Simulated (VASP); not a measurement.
# Ga3W (I4/mmm) in VASP: single point with PBE

Aim: the single point of Ga3W with PBE.

All numbers are computed with VASP 6.6.1; they aren't measurements. Logs are shortened: lines on timing, memory, paths and dates and some standing lists are left out, and cuts for length are marked.

## (1) The cell of the first run

Symmetry: I4/mmm, No. 139, tetragonal system. Conventional cell: a = 3.949 Å, b = 3.949 Å, c = 9.055 Å, α = 90.00°, β = 90.00°, γ = 90.00°. Within 3.7 Å of W (site symmetry 4/mmm) lie 12 Ga at 2.79 to 3.00 Å. Ga (site symmetry -4m2) has 8 Ga at 2.79 to 3.00 Å and 4 W at 3.00 Å within 3.7 Å. Ga (site symmetry 4/mmm) has 4 W at 2.79 Å and 8 Ga at 3.00 Å within 3.7 Å.

## (2) Single point, PBE (Ta replaced by W, lengths x 0.991, strained)

INCAR reads:

```
SYSTEM = Ga3W
PREC     = Accurate       ! precision mode
ENCUT    = 520            ! plane-wave cutoff, eV
EDIFF    = 1E-7           ! SCF threshold, eV
ISMEAR   = 0              ! smearing method
SIGMA    = 0.1            ! smearing width, eV
LREAL    = .FALSE.        ! projectors in reciprocal space
LASPH    = .TRUE.         ! aspherical terms in the spheres
NELM     = 100            ! most SCF steps
ALGO     = Normal         ! electronic algorithm
ISIF     = 2              ! what is computed and relaxed
LWAVE    = .FALSE.        ! write WAVECAR
LCHARG   = .FALSE.        ! write CHGCAR
GGA      = PE             ! functional
NBANDS   = 34             ! bands
```

KPOINTS reads:

```
regular mesh
0
G
  6 6 6
  0 0 0
```

POSCAR reads:

```
Ga3W
1.0
   -1.9744700234      1.9744700234      4.5273411706
    1.9744700234     -1.9744700234      4.5273411706
    1.9744700234      1.9744700234     -4.5273411706
W Ga
1 3
Direct
    0.0000000000      0.0000000000      0.0000000000
    0.7500000000      0.2500000000      0.5000000000
    0.2500000000      0.7500000000      0.5000000000
    0.5000000000      0.5000000000      0.0000000000
```

Potentials or basis: VASP PAW PBE potentials, release 64 (W_sv, Ga_d).

The run is started by

```sh
> cat potpaw_PBE.64/W_sv/POTCAR potpaw_PBE.64/Ga_d/POTCAR > POTCAR
> mpirun -np 1 vasp_std > vasp.out
```

OUTCAR:

```text
SYSTEM = Ga3W
   PREC = Accurate
   ENCUT = 520
   EDIFF = 1E-7
   ISMEAR = 0
   LREAL = .FALSE.
   LASPH = .TRUE.
   NELM = 100
   ISIF = 2
   GGA = PE

 ion  position               nearest neighbor table
   1  0.000  0.000  0.000-   4 2.79   4 2.79   4 2.79   4 2.79   2 3.00   2 3.00   3 3.00   3 3.00
                             3 3.00   2 3.00   3 3.00   2 3.00
   2  0.750  0.250  0.500-   3 2.79   3 2.79   3 2.79   3 2.79   1 3.00   1 3.00   1 3.00   1 3.00

   3  0.250  0.750  0.500-   2 2.79   2 2.79   2 2.79   2 2.79   1 3.00   1 3.00   1 3.00   1 3.00

   4  0.500  0.500  0.000-   1 2.79   1 2.79   1 2.79   1 2.79

  LATTYP: Found a body centered tetragonal cell.
 ALAT       =     3.9489400468
 C/A-ratio  =     2.2929399368

  Lattice vectors:

 A1 = (  -1.9744700234,   1.9744700234,   4.5273411706)
 A2 = (   1.9744700234,  -1.9744700234,   4.5273411706)
 A3 = (   1.9744700234,   1.9744700234,  -4.5273411706)

Analysis of symmetry for initial positions (statically):
=====================================================================
 Subroutine PRICEL returns:
 Original cell was already a primitive cell.

 Routine SETGRP: Setting up the symmetry group for a
 body centered tetragonal supercell.

 Subroutine GETGRP returns: Found 16 space group operations
 (whereof 16 operations were pure point group operations)
 out of a pool of 16 trial point group operations.

The static configuration has the point symmetry D_4h.

Analysis of symmetry for dynamics (positions and initial velocities):
=====================================================================
 Subroutine PRICEL returns:
 Original cell was already a primitive cell.

 Routine SETGRP: Setting up the symmetry group for a
 body centered tetragonal supercell.

 Subroutine GETGRP returns: Found 16 space group operations
 (whereof 16 operations were pure point group operations)
 out of a pool of 16 trial point group operations.

The dynamic configuration has the point symmetry D_4h.

 Subroutine INISYM returns: Found 16 space group operations
 (whereof 16 operations are pure point group operations),
 and found     1 'primitive' translations

----------------------------------------------------------------------------------------

                                     Primitive cell

  volume of cell :      70.5999

  direct lattice vectors                    reciprocal lattice vectors
    -1.974470023  1.974470023  4.527341171     0.000000000  0.253232510  0.110440097
     1.974470023 -1.974470023  4.527341171     0.253232510  0.000000000  0.110440097
     1.974470023  1.974470023 -4.527341171     0.253232510  0.253232510  0.000000000

  length of vectors
     5.319199359  5.319199359  5.319199359     0.276267478  0.276267478  0.358124850

  position of ions in fractional coordinates (direct lattice)
     0.000000000  0.000000000  0.000000000
     0.750000000  0.250000000  0.500000000
     0.250000000  0.750000000  0.500000000
     0.500000000  0.500000000  0.000000000

  ion indices of the primitive-cell ions
   primitive index   ion index
                 1           1
                 2           2
                 3           3
                 4           4

----------------------------------------------------------------------------------------

 KPOINTS: regular mesh

Automatic generation of k-mesh.
 Grid dimensions read from file:
 generate k-points for:    6    6    6

 Generating k-lattice:

  Cartesian coordinates                     Fractional coordinates (reciprocal lattice)
     0.000000000  0.042205418  0.018406683     0.166666667 -0.000000000  0.000000000
     0.042205418  0.000000000  0.018406683    -0.000000000  0.166666667  0.000000000
     0.042205418  0.042205418  0.000000000     0.000000000  0.000000000  0.166666667

  Length of vectors
     0.046044580  0.046044580  0.059687475

  Shift w.r.t. Gamma in fractional coordinates (k-lattice)
     0.000000000  0.000000000  0.000000000

 Subroutine IBZKPT returns following result:
 ===========================================

 Found     30 irreducible k-points:

 Following reciprocal coordinates:
            Coordinates               Weight
  0.000000  0.000000  0.000000      1.000000
  0.166667 -0.000000  0.000000      8.000000
  0.333333  0.000000  0.000000      8.000000
  0.500000  0.000000  0.000000      4.000000
  0.166667  0.166667  0.000000      8.000000
  0.333333  0.166667  0.000000     16.000000
[... 16 lines left out ...]
 -0.333333 -0.333333  0.166667      8.000000
 -0.166667 -0.333333  0.166667      8.000000
 [... further k-points ...]
   k-points           NKPTS =     30   k-points in BZ     NKDIM =     30   number of bands    NBANDS=     34
   number of dos      NEDOS =    301   number of ions     NIONS =      4
   total plane-waves  NPLWV =  64000
   dimension x,y,z NGX =    40 NGY =   40 NGZ =   40
   dimension x,y,z NGXF=    80 NGYF=   80 NGZF=   80
   ions per type =               1   3
   NGX,Y,Z   is equivalent  to a cutoff of  12.50, 12.50, 12.50 a.u.
   NGXF,Y,Z  is equivalent  to a cutoff of  25.00, 25.00, 25.00 a.u.
 SYSTEM =  Ga3W
   PREC   = accura    normal or accurate (medium, high low for compatibility)
   ISTART =      0    job   : 0-new  1-cont  2-samecut
   ICHARG =      2    charge: 1-file 2-atom 10-const
   ISPIN  =      1    spin polarized calculation?
   LNONCOLLINEAR =      F non collinear calculations
   LSORBIT =      F    spin-orbit coupling
   LASPH  =      T    aspherical Exc in radial PAW
   ENCUT  =  520.0 eV  38.22 Ry    6.18 a.u.   9.89  9.89  9.89*2*pi/ulx,y,z
   NELM   =    100;   NELMIN=  2; NELMDL= -5     # of ELM steps
   EDIFF  = 0.1E-06   stopping-criterion for ELM
   LREAL  =      F    real-space projection
   EDIFFG = 0.1E-05   stopping-criterion for IOM
   NSW    =      0    number of steps for IOM
   IBRION =     -1    ionic relax: 0-MD 1-quasi-New 2-CG
   NFREE  =      0    steps in history (QN), initial steepest desc. (CG)
   ISIF   =      2    stress and relaxation
   ISYM   =      2    0-nonsym 1-usesym 2-fastsym
   POTIM  = 0.5000    time-step for ionic-motion
   TEBEG  =    0.0;   TEEND  =   0.0 temperature during run
   PSTRESS=    0.0 pullay stress
   NELECT =      53.0000    total number of electrons
   NUPDOWN=      -1.0000    fix difference up-down
   EMIN   =  10.00;   EMAX   =-10.00  energy-range for DOS
   EFERMI =   0.00;   METHOD = LEGACY
   ISMEAR =     0;   SIGMA  =   0.10  broadening in eV -4-tet -1-fermi 0-gaus
   EFERMI_NEDOS =   21; number of points for ismear=-14 and -15
   IALGO  =     38    algorithm
   IMIX   =      4    mixing-type and parameters
     AMIX     =   0.40;   BMIX     =  1.00
     AMIX_MAG =   1.60;   BMIX_MAG =  1.00
  volume/ion in A,a.u.               =      17.65       119.11
  Fermi-wavevector in a.u.,A,eV,Ry     =   1.487871  2.811669 30.120045  2.213761
  Thomas-Fermi vector in A             =   2.600977
   LORBIT       =      0    0 simple, 1 ext, 2 COOP (PROOUT), +10 PAW based schemes
   GGA     = PE    functional components
   LHFCALC =     F    Hartree Fock is set to
   AEXX    =    0.0000 exact exchange contribution
   IVDW    =     0    specifies the selected vdW correction
   LEPSILON=     F    determine dielectric tensor
   LRPA    =     F    only Hartree local field effects (RPA)
 non-spin polarized calculation
 Gauss-broadening in eV      SIGMA  =   0.10
  energy-cutoff  :      520.00
  volume of cell :       70.60
 maximum number of plane-waves:      1936
   NGX = 19   NGY = 19   NGZ = 19

 number of electron      52.9999998 magnetization

 Free energy of the ion-electron system (eV)
  ---------------------------------------------------
  ext. energy  EPLUGINS =         0.00000000
  ---------------------------------------------------
  free energy    TOTEN  =       -20.62073188 eV

  energy without entropy =      -20.60139766  energy(sigma->0) =      -20.61106477

 E-fermi :   7.3914     XC(G=0): -11.8057

 val. band max:        7.3686820860   @ k =   0.5000   0.3333  -0.0000
 cond. band min:       7.3942537883   @ k =  -0.3333  -0.3333   0.1667
 fundamental gap:      0.0255717023
 Fermi energy:         7.3914055604

 k-point     1 :       0.0000    0.0000    0.0000
  band No.  band energies     occupation
      1     -67.1467      2.00000
      2     -31.3418      2.00000
      3     -31.3418      2.00000
      4     -31.2366      2.00000
      5      -8.0874      2.00000
      6      -7.9846      2.00000
[... 26 lines left out ...]
     33      10.4281      0.00000
     34      11.1564      0.00000

 k-point     2 :       0.1667   -0.0000    0.0000
  band No.  band energies     occupation
      1     -67.1466      2.00000
      2     -31.3466      2.00000
      3     -31.3416      2.00000
      4     -31.2364      2.00000
      5      -8.0554      2.00000
      6      -7.9685      2.00000
[... 26 lines left out ...]
     33      11.9787      0.00000
     34      13.1953      0.00000

 k-point     3 :       0.3333    0.0000    0.0000
  band No.  band energies     occupation
      1     -67.1465      2.00000
      2     -31.3561      2.00000
      3     -31.3411      2.00000
      4     -31.2359      2.00000
      5      -7.9667      2.00000
      6      -7.9338      2.00000
[... 26 lines left out ...]
     33      12.4168      0.00000
     34      12.8842      0.00000

 k-point     4 :       0.5000    0.0000    0.0000
  band No.  band energies     occupation
      1     -67.1464      2.00000
      2     -31.3608      2.00000
      3     -31.3408      2.00000
      4     -31.2356      2.00000
      5      -7.9105      2.00000
      6      -7.8987      2.00000
[... 26 lines left out ...]
     33      11.5896      0.00000
     34      14.6275      0.00000

 k-point     5 :       0.1667    0.1667    0.0000
  band No.  band energies     occupation
      1     -67.1465      2.00000
      2     -31.3465      2.00000
      3     -31.3459      2.00000
      4     -31.2362      2.00000
      5      -8.0367      2.00000
      6      -7.9643      2.00000
[... 621 lines left out ...]
 k-point    22 :      -0.1667    0.5000    0.1667
  band No.  band energies     occupation
      1     -67.1465      2.00000
      2     -31.3561      2.00000
      3     -31.3411      2.00000
      4     -31.2361      2.00000
      5      -7.9686      2.00000
      6      -7.9468      2.00000
[... 26 lines left out ...]
     33      12.2294      0.00000
     34      14.0388      0.00000

 k-point    23 :      -0.3333   -0.3333    0.1667
  band No.  band energies     occupation
      1     -67.1466      2.00000
      2     -31.3465      2.00000
      3     -31.3460      2.00000
      4     -31.2366      2.00000
      5      -8.0336      2.00000
      6      -7.9841      2.00000
[... 26 lines left out ...]
     33      12.3327      0.00000
     34      12.9497      0.00000

 k-point    24 :      -0.1667   -0.3333    0.1667
  band No.  band energies     occupation
      1     -67.1466      2.00000
      2     -31.3466      2.00000
      3     -31.3416      2.00000
      4     -31.2368      2.00000
      5      -8.0524      2.00000
      6      -7.9941      2.00000
[... 26 lines left out ...]
     33      11.6294      0.00000
     34      13.6449      0.00000

 [... further k-points ...]
[... 5 lines left out ...]
  --------------------------------------------------------------------------------------
  -------------------------------------------------------------------------------------
  Total       -4.9341873     -4.9341873     -6.2508461      0.0000000     -0.0000000      0.0000000
  in kB     -111.9752163   -111.9752163   -141.8551428      0.0000000     -0.0000000      0.0000000
  external PRESSURE =    -121.9351918 kB  Pullay stress =       0.0000000 kB

 VOLUME and BASIS-vectors are now :
 -----------------------------------------------------------------------------
  energy-cutoff  :      520.00
  volume of cell :       70.60
      direct lattice vectors                 reciprocal lattice vectors
    -1.974470023  1.974470023  4.527341171     0.000000000  0.253232510  0.110440097
     1.974470023 -1.974470023  4.527341171     0.253232510  0.000000000  0.110440097
     1.974470023  1.974470023 -4.527341171     0.253232510  0.253232510  0.000000000

 POSITION                                       TOTAL-FORCE (eV/Angst)
 -----------------------------------------------------------------------------------
      0.00000      0.00000      0.00000        -0.000000      0.000000      0.000000
      0.00000      1.97447      2.26367        -0.000000      0.000000     -0.000000
      1.97447      0.00000      2.26367         0.000000     -0.000000      0.000000
      0.00000      0.00000      4.52734        -0.000000      0.000000      0.000000
 -----------------------------------------------------------------------------------
    total drift:                               -0.000000     -0.000000      0.000000

  FREE ENERGIE OF THE ION-ELECTRON SYSTEM (eV)
  ---------------------------------------------------
  free  energy   TOTEN  =       -20.6207318777 eV

  energy  without entropy=      -20.6013976641  energy(sigma->0) =      -20.61106477
```

Run time: 47 s. Hardware: 1 thread of Intel Xeon 6975P-C (Granite Rapids), shared host; peak memory 0.27 GiB.

Results:

```yaml
Free_energy: -20.6207 eV
Pressure: -12.2 GPa
Band_gap_on_the_k_mesh: zero (an odd number of electrons rules out a gap without spin polarisation)
```

Stress tensor (GPa, compression positive):
```
-11.20   0.00   0.00
  0.00 -11.20   0.00
  0.00   0.00 -14.19
```

Levels at points of the mesh, in eV from the Fermi level:
```csv
k point,band 23,band 24,band 25,band 26,band 27,band 28,band 29,band 30,band 31,band 32
"(0.00, 0.00, 0.00)",-2.70,-2.42,-2.42,-0.89,-0.34,1.24,1.24,2.13,3.03,3.04
"(0.50, 0.00, 0.00)",-4.59,-2.60,-1.80,-0.96,0.20,1.76,1.84,1.92,2.81,3.54
"(0.50, 0.50, 0.00)",-4.23,-3.76,-3.33,-2.44,0.38,0.54,1.47,1.72,2.06,2.58
"(0.50, 0.50, 0.50)",-1.70,-1.68,-1.68,-0.58,-0.58,-0.31,1.85,2.87,4.40,4.47
```

Caveat: the cell differs from its parent crystal (Ta replaced by W, lengths x 0.991, strained); the pressure is far from zero, so the cell isn’t at rest at this level; spin-orbit coupling is left out, which moves the levels of the heavy elements.
